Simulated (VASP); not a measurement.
# ScCo: single point with r2SCAN

ScCo:

```
CELL_PARAMETERS angstrom
2.87007 0.00000 0.00000
0.00000 2.87007 0.00000
0.00000 0.00000 2.87007
ATOMIC_POSITIONS crystal
Sc 0.50000 0.50000 0.50000
Co 0.00000 0.00000 0.00000
```

This cell differs from its parent crystal: volume scaled by 0.76.

* Program: VASP 6.6.1
* Task: single point
* Functional: r2SCAN
* Potentials or basis: VASP PAW PBE potentials, release 64 (Sc_sv, Co)
* Cutoff: 520 eV
* k mesh: 9 × 9 × 9
* Occupations: fermi-dirac, width 0.05 eV
* Spin: collinear spin, ferromagnetic start
* Starting moments: [0.0, 2.0] μB

```json
{"Pressure": "48.0 GPa", "Band gap on the k mesh": "zero (filled and empty bands overlap)", "Net moment": "0.00 μB per cell", "Valence electrons inside the program's atomic spheres": "Sc 10.08; Co 8.66"}
```

Levels at points of the mesh, in eV from the Fermi level:
Spin up:
| k point | band 6 | band 7 | band 8 | band 9 | band 10 | band 11 | band 12 | band 13 | band 14 | band 15 |
| --- | --- | --- | --- | --- | --- | --- | --- | --- | --- | --- |
| (0.00, 0.00, 0.00) | -4.27 | -4.27 | -1.59 | -1.59 | -1.59 | 2.28 | 2.28 | 5.66 | 5.66 | 5.66 |
Spin down:
```csv
k point,band 6,band 7,band 8,band 9,band 10,band 11,band 12,band 13,band 14,band 15
"(0.00, 0.00, 0.00)",-4.28,-4.28,-1.59,-1.59,-1.59,2.28,2.28,5.66,5.66,5.66
```

It took 42 s on 1 thread of Intel(R) Xeon(R) 6975P-C (Granite Rapids), with other jobs on the host, peak memory 0.17 GiB.

Caveat: the starting moments collapsed, and a magnetic state may lie lower; the PAW data sets were made with another functional, which shifts forces and pressure a little.
